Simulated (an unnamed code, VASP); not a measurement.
# ZrGeTe: VASP beside the unnamed code, part 2 of 2

One calculation is typed for both programs; each brings its own data sets. How far apart do they land? Of the first pair: The cell is taken from a series of runs on this material, whose earlier steps may have relaxed, scaled, displaced or heated it; both programs get it as it stands.

VASP 6.6.1 and the unnamed code.

So far: The starting structure; the unnamed code: relaxation of cell and atoms, BLYP with D3(BJ).

### 3. VASP: relaxation of cell and atoms, BLYP with D3(BJ)

Level of this step: BLYP with D3(BJ); plane waves and PAW (Zr_sv, Ge_d, Te) (VASP).

The same cell, functional (in two slightly different forms), mesh and smearing now go to VASP, with its own data sets.

Lines of VASP's logs that name or quote its potential files are left out.

File INCAR:

```
SYSTEM = ZrGeTe
PREC = Accurate
ENCUT = 500
EDIFF = 1E-07
NELM = 120
ISMEAR = 0
SIGMA = 0.1
LREAL = .FALSE.
ALGO = Normal
GGA = B5
ALDAX = 1
AGGAX = 1
AGGAC = 1
ALDAC = 0
IVDW = 12
VDW_S6 = 1
VDW_S8 = 2.6996
VDW_A1 = 0.4298
VDW_A2 = 4.2359
NBANDS = 39
LASPH = .TRUE.
LORBIT = 11
LWAVE = .FALSE.
LCHARG = .FALSE.
ISIF = 3
IBRION = 2
NSW = 80
EDIFFG = -0.005
GGA_COMPAT = .FALSE.
NELMIN = 4
KPAR = 2
```

File POSCAR:

```
ZrGeTe
1.0
    3.8660000000      0.0000000000      0.0000000000
    0.0000000000      3.8660000000      0.0000000000
    0.0000000000      0.0000000000      8.5990000000
Zr Ge Te
2 2 2
Direct
    0.0000000000      0.5000000000      0.2490000000
    0.5000000000      0.0000000000      0.7510000000
    0.0000000000      0.0000000000      0.0000000000
    0.5000000000      0.5000000000      0.0000000000
    0.0000000000      0.5000000000      0.6280000000
    0.5000000000      0.0000000000      0.3720000000
```

File KPOINTS:

```
Automatic mesh
0
Gamma
8 8 4
0 0 0
```

The projector-augmented-wave data sets are Zr_sv, Ge_d and Te (PBE family, release 64).

Run with:

```bash
$ mpirun -np 2 vasp_std
```

Numbers of over 12 decimals in the logs are rounded to 6 here.

What it wrote:

```text
[banner, memory and clock lines left out]
running    2 mpi-ranks, on    1 nodes
 distrk:  each k-point on    1 cores,    2 groups
 distr:  one band on    1 cores,    1 groups

 POSCAR found type information on POSCAR ZrGeTe
 POSCAR found :  3 types and       6 ions
|                                                                             |
|               ----> ADVICE to this user running VASP <----                  |
|                                                                             |
|     You enforced a specific xc type in the INCAR file but a different       |
|     [... a line on the potential file left out ...]
|     I HOPE YOU KNOW WHAT YOU ARE DOING!                                     |
|                                                                             |

 LDA part: xc-table for (Slater(with rela. corr.)+VWN5), standard interpolation
 POSCAR, INCAR and KPOINTS ok, starting setup
 FFT: planning ... GRIDC
 FFT: planning ... GRID_SOFT
 FFT: planning ... GRID
 WAVECAR not read
 entering main loop
       N       E                     dE             d eps       ncg     rms          rms(c)
DAV:   1     0.754563609441E+03    0.75456E+03   -0.29610E+04  4408   0.302E+03
DAV:   2     0.964773813593E+02   -0.65809E+03   -0.63456E+03  3613   0.908E+02
DAV:   3    -0.223440340480E+02   -0.11882E+03   -0.11481E+03  4694   0.210E+02
DAV:   4    -0.323686338326E+02   -0.10025E+02   -0.99368E+01  5164   0.618E+01
DAV:   5    -0.330731757320E+02   -0.70454E+00   -0.70366E+00  5514   0.136E+01    0.180E+01
DAV:   6    -0.309842051990E+02    0.20890E+01   -0.86529E+00  5792   0.272E+01    0.716E+00
DAV:   7    -0.310316991055E+02   -0.47494E-01   -0.99380E-01  4626   0.660E+00    0.330E+00
DAV:   8    -0.310369650314E+02   -0.52659E-02   -0.97677E-02  5417   0.237E+00    0.538E-01
DAV:   9    -0.310369803500E+02   -0.15319E-04   -0.16916E-02  5224   0.102E+00    0.331E-01
DAV:  10    -0.310372004156E+02   -0.22007E-03   -0.14498E-03  4857   0.272E-01    0.151E-01
DAV:  11    -0.310372156025E+02   -0.15187E-04   -0.51117E-04  5328   0.113E-01    0.336E-02
DAV:  12    -0.310372295461E+02   -0.13944E-04   -0.53925E-05  4593   0.587E-02    0.972E-03
DAV:  13    -0.310372295000E+02    0.46113E-07   -0.52207E-06  5383   0.144E-02    0.530E-03
DAV:  14    -0.310372299725E+02   -0.47253E-06   -0.13448E-06  3930   0.657E-03    0.149E-03
DAV:  15    -0.310372302364E+02   -0.26392E-06   -0.84581E-08  2695   0.246E-03    0.769E-04
DAV:  16    -0.310372302618E+02   -0.25389E-07   -0.28444E-08  2595   0.145E-03
   1 F= -.38329299E+02 E0= -.38326602E+02  d E =-.383293E+02
[... from here on, the cycles between the ionic steps are left out ...]
   2 F= -.38347929E+02 E0= -.38344907E+02  d E =-.186296E-01
   4 F= -.38352280E+02 E0= -.38349116E+02  d E =-.252756E-02
   5 F= -.38352400E+02 E0= -.38349237E+02  d E =-.264728E-02
   6 F= -.38353205E+02 E0= -.38350194E+02  d E =-.804975E-03
   7 F= -.38353207E+02 E0= -.38350190E+02  d E =-.807237E-03
   8 F= -.38353238E+02 E0= -.38350211E+02  d E =-.312178E-04
   9 F= -.38353259E+02 E0= -.38350220E+02  d E =-.516267E-04
  10 F= -.38353275E+02 E0= -.38350231E+02  d E =-.166713E-04
  11 F= -.38353315E+02 E0= -.38350256E+02  d E =-.566078E-04
  12 F= -.38353348E+02 E0= -.38350264E+02  d E =-.895673E-04
  13 F= -.38353365E+02 E0= -.38350283E+02  d E =-.170153E-04
 trial-energy change:   -0.000017  1 .order   -0.000017   -0.000020   -0.000014
 step:   1.4941(harm=  1.4941)  dis= 0.00218  next Energy=   -38.353383 (dE=-0.346E-04)
 bond charge predicted
       N       E                     dE             d eps       ncg     rms          rms(c)
DAV:   1    -0.310619134156E+02   -0.75890E-03   -0.28615E-02  3524   0.106E+00    0.106E-01
DAV:   2    -0.310618719671E+02    0.41448E-04   -0.11385E-03  4136   0.237E-01    0.497E-02
DAV:   3    -0.310618232489E+02    0.48718E-04   -0.75188E-05  4978   0.556E-02    0.264E-02
DAV:   4    -0.310618126715E+02    0.10577E-04   -0.26406E-05  4984   0.308E-02    0.572E-03
DAV:   5    -0.310618127144E+02   -0.42879E-07   -0.30830E-06  4765   0.104E-02    0.324E-03
DAV:   6    -0.310618127355E+02   -0.21089E-07   -0.22268E-07  3310   0.290E-03
  14 F= -.38353383E+02 E0= -.38350308E+02  d E =-.344820E-04
 curvature:  -3.35 expect dE=-0.148E-04 dE for cont linesearch -0.300E-06
 trial: gam= 0.03589 g(F)=  0.273E-05 g(S)=  0.170E-05 ort =-0.431E-05 (trialstep = 0.641E+00)
 search vector abs. value=  0.438E-05
 reached required accuracy - stopping structural energy minimisation
```

Parts of OUTCAR (step 3):

```text
ion  position               nearest neighbor table
   1  0.000  0.500  0.249-   3 2.88   4 2.88   3 2.88   4 2.88   6 2.93   6 2.93   6 2.93   6 2.93
                             5 3.26
   2  0.500  0.000  0.751-   3 2.88   4 2.88   4 2.88   3 2.88   5 2.93   5 2.93   5 2.93   5 2.93
                             6 3.26
   3  0.000  0.000  0.000-   4 2.73   4 2.73   4 2.73   4 2.73   2 2.88   2 2.88   1 2.88   1 2.88

  LATTYP: Found a simple tetragonal cell.
 ALAT       =     3.8660000000
 C/A-ratio  =     2.2242628039

 Subroutine GETGRP returns: Found 16 space group operations
 (whereof  8 operations were pure point group operations)

The static configuration has the point symmetry D_2d.
 The point group associated with its full space group is D_4h.

 Found     45 irreducible k-points:

   k-points           NKPTS =     45   k-points in BZ     NKDIM =     45   number of bands    NBANDS=     39

   dimension x,y,z NGX =    28 NGY =   28 NGZ =   64
   dimension x,y,z NGXF=    56 NGYF=   56 NGZF=  128

   ENCUT  =  500.0 eV  36.75 Ry    6.06 a.u.   7.05  7.05 15.68*2*pi/ulx,y,z

   NELECT =      64.0000    total number of electrons

 k-points in reciprocal lattice and weights: Automatic mesh
   0.00000000  0.00000000  0.00000000       0.004
   0.12500000  0.00000000  0.00000000       0.016
   0.25000000  0.00000000  0.00000000       0.016
   0.37500000  0.00000000  0.00000000       0.016
   0.50000000  0.00000000  0.00000000       0.008
   0.12500000  0.12500000  0.00000000       0.016
   0.25000000  0.12500000  0.00000000       0.031
   0.37500000  0.12500000  0.00000000       0.031
   0.50000000  0.12500000  0.00000000       0.016
[...]
0.50000000  0.37500000  0.50000000       0.016
   0.50000000  0.50000000  0.50000000       0.004

 Edisp (eV)   -7.29221

 average (electrostatic) potential at core
       1 -74.8868       2 -74.8868       3 -69.2066       4 -69.2066       5 -85.2709
       6 -85.2709

 E-fermi :   9.8251

 k-point     1 :       0.0000    0.0000    0.0000
  band No.  band energies     occupation
    ...
     30       8.6837      2.00000
     31       8.6837      2.00000
     32       9.6081      1.99785
     33       9.7713      1.55338
     34       9.8217      1.03820
     35      10.7871      0.00000
     36      10.8739      0.00000
     37      11.2828      0.00000
     38      11.2828      0.00000
     39      12.9436      0.00000

 k-point     2 :       0.1250    0.0000    0.0000
  band No.  band energies     occupation
    ...
     28       7.4474      2.00000
     29       7.7590      2.00000
     30       8.4128      2.00000
     31       8.5955      2.00000
     32       9.6873      1.94866
     33      10.0624      0.00079
     34      10.2370      0.00000
     35      10.4846      0.00000
     36      10.9399      0.00000
     37      10.9903      0.00000
    ...

 k-point     3 :       0.2500    0.0000    0.0000
  band No.  band energies     occupation
    ...
     28       7.6984      2.00000
     29       7.8418      2.00000
     30       8.2544      2.00000
     31       8.6140      2.00000
     32       9.4743      2.00000
     33      10.2948      0.00000
     34      10.6252      0.00000
     35      10.6536      0.00000
     36      11.2719      0.00000
     37      11.3620      0.00000
    ...

 Edisp (eV)   -7.29157

  Total      -0.00770    -0.00770     0.00962     0.00000     0.00000    -0.00000
  in kB      -0.09599    -0.09599     0.11994     0.00000     0.00000    -0.00000
  external pressure =       -0.02 kB  Pullay stress =        0.00 kB

  energy-cutoff  :      500.00
  volume of cell :      128.52
      direct lattice vectors                 reciprocal lattice vectors
     3.865162228  0.000000000 -0.000000000     0.258721353  0.000000000 -0.000000000
     0.000000000  3.865162228  0.000000000     0.000000000  0.258721353  0.000000000
     0.000000000  0.000000000  8.602418891     0.000000000  0.000000000  0.116246374

 POSITION                                       TOTAL-FORCE (eV/Angst)
 -----------------------------------------------------------------------------------
      3.86516      1.93258      2.12614        -0.000000      0.000000     -0.002581
      1.93258      0.00000      6.47628         0.000000      0.000000      0.002581
      3.86516      0.00000      8.60242         0.000000      0.000000     -0.000000
      1.93258      1.93258      8.60242        -0.000000     -0.000000     -0.000000
      0.00000      1.93258      5.35718        -0.000000      0.000000     -0.004650
      1.93258      0.00000      3.24524         0.000000      0.000000      0.004650
 -----------------------------------------------------------------------------------
    total drift:                                0.000000     -0.000000      0.000000

  FREE ENERGIE OF THE ION-ELECTRON SYSTEM (eV)
  ---------------------------------------------------
  free  energy   TOTEN  =       -38.3533828166 eV

  energy  without entropy=      -38.3472335582  energy(sigma->0) =      -38.35030819

 reached required accuracy - stopping structural energy minimisation

 total charge
# of ion       s       p       d       tot
------------------------------------------
    1        2.144   5.968   1.691   9.804
    2        2.144   5.968   1.691   9.804
    3        1.157   1.227  10.026  12.410
    4        1.157   1.227  10.026  12.410
    5        1.377   2.111   0.051   3.538
    6        1.377   2.111   0.051   3.538
--------------------------------------------------
tot          9.356  18.612  23.537  51.505

[... 3 further parts left out ...]
```

CONTCAR:

```
ZrGeTe
   1.00000000000000
     3.8651622280984475    0.0000000000000000   -0.0000000000000000
     0.0000000000000000    3.8651622280984475    0.0000000000000000
     0.0000000000000000    0.0000000000000000    8.6024188909719754
  Zr              Ge              Te
     2     2     2
Direct
     1.0000000000000000    0.5000000000000000    0.2471557363736857
     0.5000000000000000    0.0000000000000000    0.7528442636263143
     1.0000000000000000    0.0000000000000000    1.0000000000000000
     0.5000000000000000    0.5000000000000000    1.0000000000000000
     0.0000000000000000    0.5000000000000000    0.6227530236839808
     0.5000000000000000    0.0000000000000000    0.3772469763160194
```

The run keeps the 16 symmetry operations of its start, so it cannot find a distortion of lower symmetry.

### 4. Side by side

Known differences besides the potentials themselves: the data sets hold 84 valence electrons in the unnamed code (on its default PAW (the set named soft_2) files) and 64 in VASP; the cutoff is 420 eV in the unnamed code and 500 eV in VASP; the unnamed code makes its cores anew for this functional, VASP keeps those of its PBE data sets; VASP's log shows a relativistic correction to its local exchange, the unnamed code's none; the unnamed code adds a Pulay correction to the stress that steers its cell, VASP none. Total energies have different zeros and are not compared.

Both answers:

| quantity | unnamed code | VASP | difference |
| --- | --- | --- | --- |
| volume (Å³) | 128.21 | 128.52 | -0.24 % |
| edge a after relaxation, in the typed setting (Å) | 3.857 | 3.865 | -0.20 % |
| edge c after relaxation, in the typed setting (Å) | 8.616 | 8.602 | +0.16 % |

### 5. The unnamed code: relaxation of cell and atoms, PBEsol with D3(BJ)

The relaxed volume is the usual yardstick between codes: in a stiff, nearly cubic crystal its relative difference is about their pressure difference at one cell divided by the bulk modulus.

The two relaxations start from unlike cells of this crystal, so only their ends are compared.

File input.yaml:

```yaml
crystal:
  lattice:
    - [3.866, 0.0, 0.0]
    - [0.0, 3.866, 0.0]
    - [0.0, 0.0, 8.599]
  atoms:
    - { symbol: Zr, position: [0.0, 0.5, 0.249] }
    - { symbol: Zr, position: [0.5, 0.0, 0.751] }
    - { symbol: Ge, position: [0.0, 0.0, 0.0] }
    - { symbol: Ge, position: [0.5, 0.5, 0.0] }
    - { symbol: Te, position: [0.0, 0.5, 0.628] }
    - { symbol: Te, position: [0.5, 0.0, 0.372] }
kpoints:
  mp_grid: { grid: [8, 8, 4] }
hamiltonian:
  xc: pbesol
  dispersion: d3bj
scf:
  occupations: { method: gaussian, width: 0.1 }
output:
  forces: true
  stress: true
  eigenvalues: true
  write_density: true
  write_potential: true
  elf: true
  volumetric_format: npy
relax:
  adjacent_minimum: "off"
  f_tol: 0.005
  max_steps: 60
  cell: { stress_tol: 0.03 }
```

Run with:

```bash
$ dft run input.yaml --threads 8 --pin off --max-ram 16384MiB --backend cpu --events-out ev --progress --plain --runs-dir out
```

What it wrote:

```text
[...]
Crystal: 6 atoms, lattice volume = 128.520 Å³
Basis set: ecut = 420 eV, 2517 PW (Γ), exchange–correlation on 54×54×120 points (8 copies of the dense FFT grid, shifted against one another)
Bands: 51, of which v1, the nominal top of the filled ones, is band 42 counted from 1 (41 counted from 0)
Symmetry: 16 space group operations
[...]
k-points: 45 of 256
[...]
cell:  # Å, volume = 121.5349 Å³
    - [3.789224, 0, 0.0]
    - [0, 3.789224, 0.0]
    - [0.0, 0.0, 8.464483]
  atoms:
    - { symbol: Zr, position: [0, 0.500000, 0.248685] }
    - { symbol: Zr, position: [0.5, 0, 0.751315] }
    - { symbol: Ge, position: [0, 0, 0] }
    - { symbol: Ge, position: [0.5, 0.500000, 0] }
    - { symbol: Te, position: [0, 0.500000, 0.619017] }
    - { symbol: Te, position: [0.5, 0.0, 0.380983] }
[key lines of the parts left out:]
SCF converged after 7 iterations
Free energy (F): -30575.697180 eV
Fermi energy:    14.732075 eV
P = ⅓ Tr σ = 0.0005 GPa (0.005 kbar)
```

Elapsed: 23 s, on 8 threads of Arm Neoverse V2, shared host; peak memory 0.79 GiB.

### 6. VASP: relaxation of cell and atoms, PBEsol with D3(BJ)

Its own start cell and the same functional, mesh and smearing now go to VASP, with its own data sets.

Changes to INCAR since step 3:

```diff
@@ -9,12 +9,4 @@
 ALGO = Normal
-GGA = B5
-ALDAX = 1
-AGGAX = 1
-AGGAC = 1
-ALDAC = 0
+GGA = PS
 IVDW = 12
-VDW_S6 = 1
-VDW_S8 = 2.6996
-VDW_A1 = 0.4298
-VDW_A2 = 4.2359
 NBANDS = 39
```

File POSCAR:

```
ZrGeTe
1.0
    3.7912338358      0.0000000000      0.0000000000
    0.0000000000      3.7912338358      0.0000000000
    0.0000000000      0.0000000000      8.4638456453
Zr Ge Te
2 2 2
Direct
    0.0000000000      0.5000000000      0.2486752287
    0.5000000000      0.0000000000      0.7513247713
    0.0000000000      0.0000000000      0.0000000000
    0.5000000000      0.5000000000      0.0000000000
    0.0000000000      0.5000000000      0.6188572882
    0.5000000000      0.0000000000      0.3811427118
```

KPOINTS is that of step 3.

Run with:

```bash
$ mpirun -np 2 vasp_std
```

What it wrote:

```text
[banner, memory and clock lines left out]
running    2 mpi-ranks, on    1 nodes
[...]
[... a notice as in an earlier step ...]

 LDA part: xc-table for (Slater+PW92), standard interpolation
 POSCAR, INCAR and KPOINTS ok, starting setup
[...]
entering main loop
       N       E                     dE             d eps       ncg     rms          rms(c)
DAV:   1     0.733681776221E+03    0.73368E+03   -0.29439E+04  4369   0.307E+03
DAV:   2     0.852160614608E+02   -0.64847E+03   -0.62502E+03  3621   0.901E+02
DAV:   3    -0.321722867666E+02   -0.11739E+03   -0.11360E+03  4693   0.209E+02
DAV:   4    -0.415238272291E+02   -0.93515E+01   -0.92474E+01  5013   0.596E+01
[...]
DAV:  12    -0.402570754781E+02    0.10726E-05   -0.20950E-05  4975   0.368E-02    0.966E-03
DAV:  13    -0.402570743917E+02    0.10864E-05   -0.20046E-06  4837   0.859E-03    0.307E-03
DAV:  14    -0.402570743676E+02    0.24174E-07   -0.47120E-07  3632   0.395E-03
   1 F= -.43470946E+02 E0= -.43466657E+02  d E =-.434709E+02
[...]
N       E                     dE             d eps       ncg     rms          rms(c)
DAV:   1    -0.402571333615E+02   -0.58970E-04   -0.56129E-04  3986   0.140E-01    0.661E-03
DAV:   2    -0.402571350858E+02   -0.17243E-05   -0.22717E-05  4106   0.300E-02    0.370E-03
DAV:   3    -0.402571349458E+02    0.14001E-06   -0.70848E-07  4176   0.553E-03    0.200E-03
DAV:   4    -0.402571348488E+02    0.96967E-07   -0.14818E-07  3020   0.251E-03
   2 F= -.43470948E+02 E0= -.43466659E+02  d E =-.218692E-05
 trial-energy change:   -0.000002  1 .order   -0.000002   -0.000004   -0.000000
 step:   1.1048(harm=  1.1048)  dis= 0.00028  next Energy=   -43.470948 (dE=-0.226E-05)
 reached required accuracy - stopping structural energy minimisation
```

From OUTCAR (step 6):

```text
 Edisp (eV)   -3.21387

 Edisp (eV)   -3.21381

  Total      -0.00693    -0.00693    -0.00819     0.00000     0.00000     0.00000
  in kB      -0.09125    -0.09125    -0.10783     0.00000     0.00000     0.00000
  external pressure =       -0.10 kB  Pullay stress =        0.00 kB

 POSITION                                       TOTAL-FORCE (eV/Angst)
 -----------------------------------------------------------------------------------
      0.00000      1.89560      2.10507         0.000000     -0.000000      0.000119
      1.89560      3.79121      6.35904        -0.000000     -0.000000     -0.000119
      3.79121      0.00000      0.00000         0.000000     -0.000000      0.000000
      1.89560      1.89560      0.00000        -0.000000      0.000000      0.000000
      3.79121      1.89560      5.23825         0.000000     -0.000000      0.001400
      1.89560      3.79121      3.22586        -0.000000      0.000000     -0.001400
 -----------------------------------------------------------------------------------
    total drift:                                0.000000      0.000000     -0.000000

  FREE ENERGIE OF THE ION-ELECTRON SYSTEM (eV)
  ---------------------------------------------------
  free  energy   TOTEN  =       -43.4709480481 eV

  energy  without entropy=      -43.4623690019  energy(sigma->0) =      -43.46665853

[... 2 parts as in an earlier step ...]

[... 2 further parts left out ...]
[key lines of the parts left out:]
E-fermi :   9.9206
```

### 7. Comparison

What differs besides the data sets and the points named for the pairs above, as far as they apply: the data sets hold 84 valence electrons in the unnamed code (on its default PAW (the set named soft_2) files) and 64 in VASP. Total energies have different zeros and are not compared.

Both answers:

| quantity | unnamed code | VASP | difference |
| --- | --- | --- | --- |
| volume (Å³) | 121.53 | 121.66 | -0.10 % |
| edge a after relaxation, in the typed setting (Å) | 3.789 | 3.791 | -0.05 % |
| edge c after relaxation, in the typed setting (Å) | 8.464 | 8.464 | +0.00 % |

### 8. Outcome

- difference in volume (relaxation of cell and atoms, BLYP with D3(BJ)): -0.24 %
- difference in volume (relaxation of cell and atoms, PBEsol with D3(BJ)): -0.10 %

What this shows: The difference in volume is -0.24 % (relaxation of cell and atoms, BLYP with D3(BJ)), within the 1.2 % picked in this series as the mark of a large difference, as far as the stopping tolerances let one tell. The data sets hold unlike numbers of valence electrons (84 in the unnamed code and 64 in VASP), so part of the differences may come from the potentials. 1 further pair of this series is not shown here. Such differences can come from data sets, numerical settings and the points named under the comparisons, not from the functional's error against experiment.

[Lines on the potential files, build, host, timing and source positions are cut from VASP's logs without a mark.]

[Logs are printed without paths, hosts, clocks, repeated set-up lines and the standing remarks that a program may print on its own settings, such as how far it seeks lower states.]

[Hosts, paths, dates, database ids (printed as entryN), source tags and the programs' standing remarks are cut or masked in the printed files.]

[VASP runs that did not converge can be left out without a line of their own.]
